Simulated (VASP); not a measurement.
# SrTl2Pd (Cmcm) in VASP: single point with r2SCAN

Aim: the single point of SrTl2Pd with r2SCAN.

Everything below comes from runs of VASP 6.6.1. Logs are shortened: lines on timing, memory, paths and dates and some standing lists are left out, and cuts for length are marked.

## Step 1: The cell of the first run

Symmetry: Cmcm, No. 63, orthorhombic system. The conventional cell has a = 4.478 Å, b = 10.964 Å, c = 8.115 Å, α = 90.00°, β = 90.00°, γ = 90.00°. Within 3.8 Å of Tl (site symmetry m) lie 3 Pd at 2.86 to 2.87 Å and 4 Tl at 3.22 to 3.32 Å and 5 Sr at 3.44 to 3.61 Å. Within 3.8 Å of Pd (site symmetry m2m) lie 6 Tl at 2.86 to 2.87 Å and 3 Sr at 3.11 to 3.26 Å. Within 4.1 Å of Sr (site symmetry m2m) lie 3 Pd at 3.11 to 3.26 Å and 10 Tl at 3.44 to 3.61 Å.

## Step 2: Single point, r2SCAN

Contents of POSCAR:

```
SrTl2Pd
1.0
    2.2389139100      5.4817536400      0.0000000000
    2.2389139100     -5.4817536400      0.0000000000
    0.0000000000      0.0000000000     -8.1150669800
Tl Pd Sr
4 2 2
Direct
    0.1467500000      0.8532500000      0.4484200000
    0.8532500000      0.1467500000      0.9484200000
    0.8532500000      0.1467500000      0.5515800000
    0.1467500000      0.8532500000      0.0515800000
    0.2816900000      0.7183100000      0.7500000000
    0.7183100000      0.2816900000      0.2500000000
    0.4348400000      0.5651600000      0.2500000000
    0.5651600000      0.4348400000      0.7500000000
```

Contents of INCAR.step1:

```
  PREC = Accurate
  ENCUT = 520
  ISMEAR = -1
  SIGMA = 0.0189
  LREAL = F
  LASPH = T
  NELM = 100
  NBANDS = 56
  GGA = PE
  ALGO = Normal
  EDIFF = 1E-4
  LWAVE = T
  LCHARG = F
  KPAR = 4
```

Contents of INCAR.step2:

```
  PREC = Accurate
  ENCUT = 520
  EDIFF = 1E-7
  ISMEAR = -1
  SIGMA = 0.0189
  LREAL = F
  LASPH = T
  NELM = 100
  ALGO = Normal
  ISIF = 2
  LWAVE = F
  LCHARG = F
  METAGGA = R2SCAN
  LMIXTAU = T
  NBANDS = 56
  ISTART = 1
  KPAR = 4
```

Contents of KPOINTS:

```
regular mesh
0
Gamma
  8 8 4
```

Potentials or basis: VASP PAW PBE potentials, release 64 (Tl_d, Pd, Sr_sv).

Started as:

```console
cat potpaw_PBE.64/Tl_d/POTCAR potpaw_PBE.64/Pd/POTCAR potpaw_PBE.64/Sr_sv/POTCAR > POTCAR
cp INCAR.step1 INCAR
mpirun -np 4 vasp_std > vasp.out
cp INCAR.step2 INCAR
mpirun -np 4 vasp_std > vasp.out
```

OUTCAR:

```text
PREC = Accurate
   ENCUT = 520
   EDIFF = 1E-7
   ISMEAR = -1
   LREAL = F
   LASPH = T
   NELM = 100
   ISIF = 2
   METAGGA = R2SCAN
   ISTART = 1

 ion  position               nearest neighbor table
   1  0.147  0.853  0.448-   5 2.86   6 2.87   6 2.87   4 3.22   3 3.29   3 3.29   3 3.32   8 3.44
                             8 3.44   7 3.55   7 3.61   7 3.61
   2  0.853  0.147  0.948-   6 2.86   5 2.87   5 2.87   3 3.22   4 3.29   4 3.29   4 3.32   7 3.44
                             7 3.44   8 3.55   8 3.61   8 3.61
   3  0.853  0.147  0.552-   6 2.86   5 2.87   5 2.87   2 3.22   1 3.29   1 3.29   1 3.32   7 3.44
                             7 3.44   8 3.55   8 3.61   8 3.61
   4  0.147  0.853  0.052-   5 2.86   6 2.87   6 2.87   1 3.22   2 3.29   2 3.29   2 3.32   8 3.44
                             8 3.44   7 3.55   7 3.61   7 3.61
   5  0.282  0.718  0.750-   1 2.86   4 2.86   2 2.87   3 2.87   2 2.87   3 2.87   8 3.11   8 3.26
                             8 3.26
   6  0.718  0.282  0.250-   2 2.86   3 2.86   1 2.87   4 2.87   1 2.87   4 2.87   7 3.11   7 3.26
                             7 3.26
   7  0.435  0.565  0.250-   6 3.11   6 3.26   6 3.26   3 3.44   2 3.44   3 3.44   2 3.44   1 3.55
                             4 3.55   4 3.61   1 3.61   4 3.61   1 3.61   8 4.30   8 4.30
   8  0.565  0.435  0.750-   5 3.11   5 3.26   5 3.26   4 3.44   1 3.44   4 3.44   1 3.44   2 3.55
                             3 3.55   2 3.61   3 3.61   2 3.61   3 3.61   7 4.30   7 4.30

  LATTYP: Found a base centered orthorhombic cell.
 ALAT       =     4.4778278200
 B/A-ratio  =     2.4483985809
 C/A-ratio  =     1.8122775833

  Lattice vectors:

 A1 = (   2.2389139100,   5.4817536400,   0.0000000000)
 A2 = (   2.2389139100,  -5.4817536400,   0.0000000000)
 A3 = (   0.0000000000,   0.0000000000,  -8.1150669800)

Analysis of symmetry for initial positions (statically):
=====================================================================
 Subroutine PRICEL returns:
 Original cell was already a primitive cell.

 Routine SETGRP: Setting up the symmetry group for a
 base centered orthorhombic supercell.

 Subroutine GETGRP returns: Found  8 space group operations
 (whereof  4 operations were pure point group operations)
 out of a pool of  8 trial point group operations.

The static configuration has the point symmetry C_2h.
 The point group associated with its full space group is D_2h.

Analysis of symmetry for dynamics (positions and initial velocities):
=====================================================================
 Subroutine PRICEL returns:
 Original cell was already a primitive cell.

 Routine SETGRP: Setting up the symmetry group for a
 base centered orthorhombic supercell.

 Subroutine GETGRP returns: Found  8 space group operations
 (whereof  4 operations were pure point group operations)
 out of a pool of  8 trial point group operations.

The dynamic configuration has the point symmetry C_2h.
 The point group associated with its full space group is D_2h.

 Subroutine INISYM returns: Found  8 space group operations
 (whereof  4 operations are pure point group operations),
 and found     1 'primitive' translations

----------------------------------------------------------------------------------------

                                     Primitive cell

  volume of cell :     199.1953

  direct lattice vectors                    reciprocal lattice vectors
     2.238913910  5.481753640  0.000000000     0.223322566  0.091211688  0.000000000
     2.238913910 -5.481753640  0.000000000     0.223322566 -0.091211688  0.000000000
     0.000000000  0.000000000 -8.115066980     0.000000000  0.000000000 -0.123227572

  length of vectors
     5.921347690  5.921347690  8.115066980     0.241231301  0.241231301  0.123227572

  position of ions in fractional coordinates (direct lattice)
     0.146750000  0.853250000  0.448420000
     0.853250000  0.146750000  0.948420000
     0.853250000  0.146750000  0.551580000
     0.146750000  0.853250000  0.051580000
     0.281690000  0.718310000  0.750000000
     0.718310000  0.281690000  0.250000000
     0.434840000  0.565160000  0.250000000
     0.565160000  0.434840000  0.750000000

  ion indices of the primitive-cell ions
   primitive index   ion index
                 1           1
                 2           2
                 3           3
                 4           4
                 5           5
                 6           6
                 7           7
                 8           8

----------------------------------------------------------------------------------------

 KPOINTS: regular mesh

Automatic generation of k-mesh.
 Grid dimensions read from file:
 generate k-points for:    8    8    4

 Generating k-lattice:

  Cartesian coordinates                     Fractional coordinates (reciprocal lattice)
     0.027915321  0.011401461  0.000000000     0.125000000  0.000000000  0.000000000
     0.027915321 -0.011401461  0.000000000     0.000000000  0.125000000  0.000000000
     0.000000000  0.000000000 -0.030806893     0.000000000  0.000000000  0.250000000

  Length of vectors
     0.030153913  0.030153913  0.030806893

  Shift w.r.t. Gamma in fractional coordinates (k-lattice)
     0.000000000  0.000000000  0.000000000

 Subroutine IBZKPT returns following result:
 ===========================================

 Found     63 irreducible k-points:

 Following reciprocal coordinates:
            Coordinates               Weight
  0.000000  0.000000  0.000000      1.000000
  0.125000  0.000000  0.000000      4.000000
  0.250000  0.000000  0.000000      4.000000
  0.375000 -0.000000  0.000000      4.000000
  0.500000  0.000000  0.000000      2.000000
  0.125000  0.125000  0.000000      2.000000
[... 16 lines left out ...]
  0.125000  0.000000  0.250000      8.000000
  0.250000  0.000000  0.250000      8.000000
 [... further k-points ...]
   k-points           NKPTS =     63   k-points in BZ     NKDIM =     63   number of bands    NBANDS=     56
   number of dos      NEDOS =    301   number of ions     NIONS =      8
   total plane-waves  NPLWV = 138240
   dimension x,y,z NGX =    48 NGY =   48 NGZ =   60
   dimension x,y,z NGXF=    96 NGYF=   96 NGZF=  120
   ions per type =               4   2   2
   NGX,Y,Z   is equivalent  to a cutoff of  13.48, 13.48, 12.29 a.u.
   NGXF,Y,Z  is equivalent  to a cutoff of  26.95, 26.95, 24.58 a.u.
 SYSTEM =  unknown system
   PREC   = accura    normal or accurate (medium, high low for compatibility)
   ISTART =      1    job   : 0-new  1-cont  2-samecut
   ICHARG =      0    charge: 1-file 2-atom 10-const
   ISPIN  =      1    spin polarized calculation?
   LNONCOLLINEAR =      F non collinear calculations
   LSORBIT =      F    spin-orbit coupling
   LASPH  =      T    aspherical Exc in radial PAW
   ENCUT  =  520.0 eV  38.22 Ry    6.18 a.u.  11.01 11.01 15.09*2*pi/ulx,y,z
   NELM   =    100;   NELMIN=  2; NELMDL=  0     # of ELM steps
   EDIFF  = 0.1E-06   stopping-criterion for ELM
   LREAL  =      F    real-space projection
   EDIFFG = 0.1E-05   stopping-criterion for IOM
   NSW    =      0    number of steps for IOM
   IBRION =     -1    ionic relax: 0-MD 1-quasi-New 2-CG
   NFREE  =      0    steps in history (QN), initial steepest desc. (CG)
   ISIF   =      2    stress and relaxation
   ISYM   =      2    0-nonsym 1-usesym 2-fastsym
   POTIM  = 0.5000    time-step for ionic-motion
   TEBEG  =    0.0;   TEEND  =   0.0 temperature during run
   PSTRESS=    0.0 pullay stress
   NELECT =      92.0000    total number of electrons
   NUPDOWN=      -1.0000    fix difference up-down
   EMIN   =  10.00;   EMAX   =-10.00  energy-range for DOS
   EFERMI =   0.00;   METHOD = LEGACY
   ISMEAR =    -1;   SIGMA  =   0.02  broadening in eV -4-tet -1-fermi 0-gaus
   EFERMI_NEDOS =   21; number of points for ismear=-14 and -15
   IALGO  =     38    algorithm
   IMIX   =      4    mixing-type and parameters
     AMIX     =   0.40;   BMIX     =  1.00
     AMIX_MAG =   1.60;   BMIX_MAG =  1.00
  volume/ion in A,a.u.               =      24.90       168.03
  Fermi-wavevector in a.u.,A,eV,Ry     =   1.265448  2.391351 21.787820  1.601360
  Thomas-Fermi vector in A             =   2.398701
   LORBIT       =      0    0 simple, 1 ext, 2 COOP (PROOUT), +10 PAW based schemes
   METAGGA = R2SCAN    functional components
   LHFCALC =     F    Hartree Fock is set to
   AEXX    =    0.0000 exact exchange contribution
   IVDW    =     0    specifies the selected vdW correction
   LEPSILON=     F    determine dielectric tensor
   LRPA    =     F    only Hartree local field effects (RPA)
 non-spin polarized calculation
  energy-cutoff  :      520.00
  volume of cell :      199.20
 maximum number of plane-waves:      5424
 NGX is ok and might be reduce to    48
   NGX = 23   NGY = 23   NGZ = 31

 number of electron      91.9999996 magnetization

 Free energy of the ion-electron system (eV)
  ---------------------------------------------------
  ext. energy  EPLUGINS =         0.00000000
  ---------------------------------------------------
  free energy    TOTEN  =      -292.69553401 eV

  energy without entropy =     -292.69099661  energy(sigma->0) =     -292.69326531

 E-fermi :   6.6145     XC(G=0): -11.1980

 val. band max:        6.6142625255   @ k =  -0.3750   0.1250   0.0000
 cond. band min:       6.6216146416   @ k =   0.3750   0.3750   0.0000
 fundamental gap:      0.0073521161
 Fermi energy:         6.6145465917

 k-point     1 :       0.0000    0.0000    0.0000
  band No.  band energies     occupation
      1     -30.6076      2.00000
      2     -30.6028      2.00000
      3     -12.1743      2.00000
      4     -12.0670      2.00000
      5     -12.0201      2.00000
      6     -12.0178      2.00000
[... 48 lines left out ...]
     55      10.4079      0.00000
     56      10.9026      0.00000

 k-point     2 :       0.1250    0.0000    0.0000
  band No.  band energies     occupation
      1     -30.6071      2.00000
      2     -30.6024      2.00000
      3     -12.1716      2.00000
      4     -12.0662      2.00000
      5     -12.0237      2.00000
      6     -12.0194      2.00000
[... 1291 lines left out ...]
  band No.  band energies     occupation
      1     -30.6054      2.00000
      2     -30.6021      2.00000
      3     -12.1518      2.00000
      4     -12.0822      2.00000
      5     -12.0517      2.00000
      6     -12.0397      2.00000
[... 48 lines left out ...]
     55      10.8984      0.00000
     56      11.5605      0.00000

 [... further k-points ...]

------------------------ aborting loop because EDIFF is reached ----------------------------------------

  FORCE on cell =-STRESS in cart. coord.  units (eV):
  Direction    XX          YY          ZZ          XY          YZ          ZX
  --------------------------------------------------------------------------------------
  -------------------------------------------------------------------------------------
  Total        2.7400447      2.9940183      2.6576180      0.0000000     -0.0000000      0.0000000
  in kB       22.0388647     24.0816379     21.3758862      0.0000000     -0.0000000      0.0000000
  external PRESSURE =      22.4987963 kB  Pullay stress =       0.0000000 kB

 VOLUME and BASIS-vectors are now :
 -----------------------------------------------------------------------------
  energy-cutoff  :      520.00
  volume of cell :      199.20
      direct lattice vectors                 reciprocal lattice vectors
     2.238913910  5.481753640  0.000000000     0.223322566  0.091211688  0.000000000
     2.238913910 -5.481753640  0.000000000     0.223322566 -0.091211688  0.000000000
     0.000000000  0.000000000 -8.115066980     0.000000000  0.000000000 -0.123227572

 POSITION                                       TOTAL-FORCE (eV/Angst)
 -----------------------------------------------------------------------------------
      2.23891     -3.87286     -3.63896         0.000000     -0.096889     -0.016630
      2.23891      3.87286     -7.69649         0.000000      0.096889     -0.016630
      2.23891      3.87286     -4.47611         0.000000      0.096889      0.016630
      2.23891     -3.87286     -0.41858         0.000000     -0.096889      0.016630
      2.23891     -2.39344     -6.08630         0.000000      0.016056     -0.000000
      2.23891      2.39344     -2.02877         0.000000     -0.016056     -0.000000
      2.23891     -0.71438     -2.02877         0.000000      0.042731     -0.000000
      2.23891      0.71438     -6.08630         0.000000     -0.042731     -0.000000
 -----------------------------------------------------------------------------------
    total drift:                                0.000000     -0.000000      0.000000

  FREE ENERGIE OF THE ION-ELECTRON SYSTEM (eV)
  ---------------------------------------------------
  free  energy   TOTEN  =      -292.6955340078 eV

  energy  without entropy=     -292.6909966090  energy(sigma->0) =     -292.69326531
```

Run time: 14 min. Hardware: 4 MPI ranks of Intel Xeon Platinum 8259CL at 2.50GHz (Skylake/Cascade Lake), shared host; peak memory 0.83 GiB.

What came out:

```
Free energy            : -292.6955 eV
Pressure               : 2.2 GPa
Largest force          : 0.098 eV/Å
Band gap on the k mesh : zero (bands 46 and 47 overlap by 2.47 eV)
```

Forces on the atoms (eV/Å):
```
Tl   0.000 -0.097 -0.017
Tl   0.000  0.097 -0.017
Tl   0.000  0.097  0.017
Tl   0.000 -0.097  0.017
Pd   0.000  0.016  0.000
Pd   0.000 -0.016  0.000
Sr   0.000  0.043  0.000
Sr   0.000 -0.043  0.000
```

Caveat: the PAW data sets were made with another functional, which shifts forces and pressure a little; spin-orbit coupling is left out, which moves the levels of the heavy elements.
